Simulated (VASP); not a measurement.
# NaWO3 (Pm-3m) in VASP: single point with PBEsol

Aim: the single point of NaWO3 with PBEsol.

Everything below comes from runs of VASP 6.6.1. Logs are shortened: lines on timing, memory, paths and dates and some standing lists are left out, and cuts for length are marked.

**1. The crystal as given**

Symmetry: Pm-3m, No. 221, cubic system. The conventional cell has a = 3.860 Å, b = 3.860 Å, c = 3.860 Å, α = 90.00°, β = 90.00°, γ = 90.00°. Na (site symmetry m-3m) has 12 O at 2.73 Å as nearest neighbours. Around W (site symmetry m-3m) lie 6 O at 1.93 Å. O (site symmetry 4/mmm) is surrounded by 2 W at 1.93 Å.

**2. Single point, PBEsol**

The input, INCAR:

```
PREC = Accurate
ENCUT = 520
EDIFF = 1E-6
ISMEAR = -1
SIGMA = 0.1
LREAL = F
LASPH = T
NELM = 100
ALGO = Normal
ISIF = 2
LWAVE = F
LCHARG = F
GGA = PS
NBANDS = 28
```

The input, KPOINTS:

```
Automatic mesh
0
Gamma
  6 6 6
```

The input, POSCAR:

```
NaWO3
1.0
    3.8600000000      0.0000000000      0.0000000000
    0.0000000000      3.8600000000      0.0000000000
    0.0000000000      0.0000000000      3.8600000000
Na W O
1 1 3
Direct
    0.0000000000      0.0000000000      0.0000000000
    0.5000000000      0.5000000000      0.5000000000
    0.5000000000      0.5000000000      0.0000000000
    0.0000000000      0.5000000000      0.5000000000
    0.5000000000      0.0000000000      0.5000000000
```

Potentials or basis: VASP PAW PBE potentials, release 64 (Na_pv, W_sv, O).

On the command line:

```console
$ cat potpaw_PBE.64/Na_pv/POTCAR potpaw_PBE.64/W_sv/POTCAR potpaw_PBE.64/O/POTCAR > POTCAR
$ mpirun -np 1 vasp_std > vasp.out
```

OUTCAR:

```text
PREC = Accurate
   ENCUT = 520
   EDIFF = 1E-6
   ISMEAR = -1
   LREAL = F
   LASPH = T
   NELM = 100
   ISIF = 2
   GGA = PS

 ion  position               nearest neighbor table
   1  0.000  0.000  0.000-
   2  0.500  0.500  0.500-   3 1.93   4 1.93   5 1.93   3 1.93   5 1.93   4 1.93
   3  0.500  0.500  0.000-   2 1.93   2 1.93
   4  0.000  0.500  0.500-   2 1.93   2 1.93
   5  0.500  0.000  0.500-   2 1.93   2 1.93

  LATTYP: Found a simple cubic cell.
 ALAT       =     3.8600000000

  Lattice vectors:

 A1 = (   3.8600000000,   0.0000000000,   0.0000000000)
 A2 = (   0.0000000000,   3.8600000000,   0.0000000000)
 A3 = (   0.0000000000,   0.0000000000,   3.8600000000)

Analysis of symmetry for initial positions (statically):
=====================================================================
 Subroutine PRICEL returns:
 Original cell was already a primitive cell.

 Routine SETGRP: Setting up the symmetry group for a
 simple cubic supercell.

 Subroutine GETGRP returns: Found 48 space group operations
 (whereof 48 operations were pure point group operations)
 out of a pool of 48 trial point group operations.

The static configuration has the point symmetry O_h .

Analysis of symmetry for dynamics (positions and initial velocities):
=====================================================================
 Subroutine PRICEL returns:
 Original cell was already a primitive cell.

 Routine SETGRP: Setting up the symmetry group for a
 simple cubic supercell.

 Subroutine GETGRP returns: Found 48 space group operations
 (whereof 48 operations were pure point group operations)
 out of a pool of 48 trial point group operations.

The dynamic configuration has the point symmetry O_h .

 Subroutine INISYM returns: Found 48 space group operations
 (whereof 48 operations are pure point group operations),
 and found     1 'primitive' translations

----------------------------------------------------------------------------------------

                                     Primitive cell

  volume of cell :      57.5125

  direct lattice vectors                    reciprocal lattice vectors
     3.860000000  0.000000000  0.000000000     0.259067358  0.000000000  0.000000000
     0.000000000  3.860000000  0.000000000     0.000000000  0.259067358  0.000000000
     0.000000000  0.000000000  3.860000000     0.000000000  0.000000000  0.259067358

  length of vectors
     3.860000000  3.860000000  3.860000000     0.259067358  0.259067358  0.259067358

[... 84 lines left out ...]
   NSW    =      0    number of steps for IOM
   IBRION =     -1    ionic relax: 0-MD 1-quasi-New 2-CG
   NFREE  =      0    steps in history (QN), initial steepest desc. (CG)
   ISIF   =      2    stress and relaxation
   ISYM   =      2    0-nonsym 1-usesym 2-fastsym
   POTIM  = 0.5000    time-step for ionic-motion
   TEBEG  =    0.0;   TEEND  =   0.0 temperature during run
   PSTRESS=    0.0 pullay stress
   NELECT =      39.0000    total number of electrons
   NUPDOWN=      -1.0000    fix difference up-down
   EMIN   =  10.00;   EMAX   =-10.00  energy-range for DOS
   EFERMI =   0.00;   METHOD = LEGACY
   ISMEAR =    -1;   SIGMA  =   0.10  broadening in eV -4-tet -1-fermi 0-gaus
   EFERMI_NEDOS =   21; number of points for ismear=-14 and -15
   IALGO  =     38    algorithm
   IMIX   =      4    mixing-type and parameters
     AMIX     =   0.40;   BMIX     =  1.00
     AMIX_MAG =   1.60;   BMIX_MAG =  1.00
  volume/ion in A,a.u.               =      11.50        77.62
  Fermi-wavevector in a.u.,A,eV,Ry     =   1.438277  2.717949 28.145548  2.068639
  Thomas-Fermi vector in A             =   2.557261
   LORBIT       =      0    0 simple, 1 ext, 2 COOP (PROOUT), +10 PAW based schemes
   GGA     = PS    functional components
   LHFCALC =     F    Hartree Fock is set to
   AEXX    =    0.0000 exact exchange contribution
   IVDW    =     0    specifies the selected vdW correction
   LEPSILON=     F    determine dielectric tensor
   LRPA    =     F    only Hartree local field effects (RPA)
 non-spin polarized calculation
  energy-cutoff  :      520.00
  volume of cell :       57.51
 maximum number of plane-waves:      1596
 NGX is ok and might be reduce to    30
   NGX = 15   NGY = 15   NGZ = 15

 number of electron      39.0000041 magnetization

 Free energy of the ion-electron system (eV)
  ---------------------------------------------------
  ext. energy  EPLUGINS =         0.00000000
  ---------------------------------------------------
  free energy    TOTEN  =       -41.61953698 eV

  energy without entropy =      -41.58000515  energy(sigma->0) =      -41.59977106

 E-fermi :   6.0127     XC(G=0): -11.0747

 val. band max:        5.9330974380   @ k =   0.1667   0.1667   0.1667
 cond. band min:       6.0973708093   @ k =   0.1667   0.1667   0.0000
 fundamental gap:      0.1642733714
 Fermi energy:         6.0126631875

 k-point     1 :       0.0000    0.0000    0.0000
  band No.  band energies     occupation
      1     -70.0084      2.00000
      2     -34.3036      2.00000
      3     -34.3036      2.00000
      4     -34.3036      2.00000
      5     -18.3183      2.00000
      6     -18.3183      2.00000
[... 609 lines left out ...]
     27      16.0080      0.00000
     28      16.0081      0.00000

------------------------ aborting loop because EDIFF is reached ----------------------------------------

  FORCE on cell =-STRESS in cart. coord.  units (eV):
  Direction    XX          YY          ZZ          XY          YZ          ZX
  --------------------------------------------------------------------------------------
  -------------------------------------------------------------------------------------
  Total        1.5510772      1.5510772      1.5510772      0.0000000      0.0000000     -0.0000000
  in kB       43.2097826     43.2097826     43.2097826      0.0000000      0.0000000     -0.0000000
  external PRESSURE =      43.2097826 kB  Pullay stress =       0.0000000 kB

 VOLUME and BASIS-vectors are now :
 -----------------------------------------------------------------------------
  energy-cutoff  :      520.00
  volume of cell :       57.51
      direct lattice vectors                 reciprocal lattice vectors
     3.860000000  0.000000000  0.000000000     0.259067358  0.000000000  0.000000000
     0.000000000  3.860000000  0.000000000     0.000000000  0.259067358  0.000000000
     0.000000000  0.000000000  3.860000000     0.000000000  0.000000000  0.259067358

 POSITION                                       TOTAL-FORCE (eV/Angst)
 -----------------------------------------------------------------------------------
      0.00000      0.00000      0.00000         0.000000      0.000000      0.000000
      1.93000      1.93000      1.93000         0.000000      0.000000      0.000000
      1.93000      1.93000      0.00000         0.000000      0.000000      0.000000
      0.00000      1.93000      1.93000         0.000000      0.000000      0.000000
      1.93000      0.00000      1.93000         0.000000      0.000000      0.000000
 -----------------------------------------------------------------------------------
    total drift:                                0.000000      0.000000     -0.000000

  FREE ENERGIE OF THE ION-ELECTRON SYSTEM (eV)
  ---------------------------------------------------
  free  energy   TOTEN  =       -41.6195369778 eV

  energy  without entropy=      -41.5800051463  energy(sigma->0) =      -41.59977106
```

stdout:

```text
POSCAR found type information on POSCAR NaW O
 POSCAR found :  3 types and       5 ions
 scaLAPACK will be used
 -----------------------------------------------------------------------------
|                                                                             |
|                                                                             |
|     You enforced a specific xc type in the INCAR file but a different       |
|     I HOPE YOU KNOW WHAT YOU ARE DOING!                                     |
|                                                                             |
 -----------------------------------------------------------------------------

 LDA part: xc-table for (Slater+PW92), standard interpolation
 POSCAR, INCAR and KPOINTS ok, starting setup
 FFT: planning ... GRIDC
 FFT: planning ... GRID_SOFT
 FFT: planning ... GRID
 WAVECAR not read
 entering main loop
```

It took 24 s on 1 thread of Intel Xeon Platinum 8488C (Sapphire Rapids), shared host; peak memory 0.18 GiB.

Results:

```yaml
Free_energy: -41.6195 eV
Pressure: 4.3 GPa
Band_gap_on_the_k_mesh: none (metal or under the smearing width)
```

Caveat: the PAW data sets were made with another functional, which shifts forces and pressure a little; an odd number of electrons without spin polarisation forces a metal; a magnetic or distorted state may lie lower. The run has no spin-orbit coupling, so splittings on W are missing.
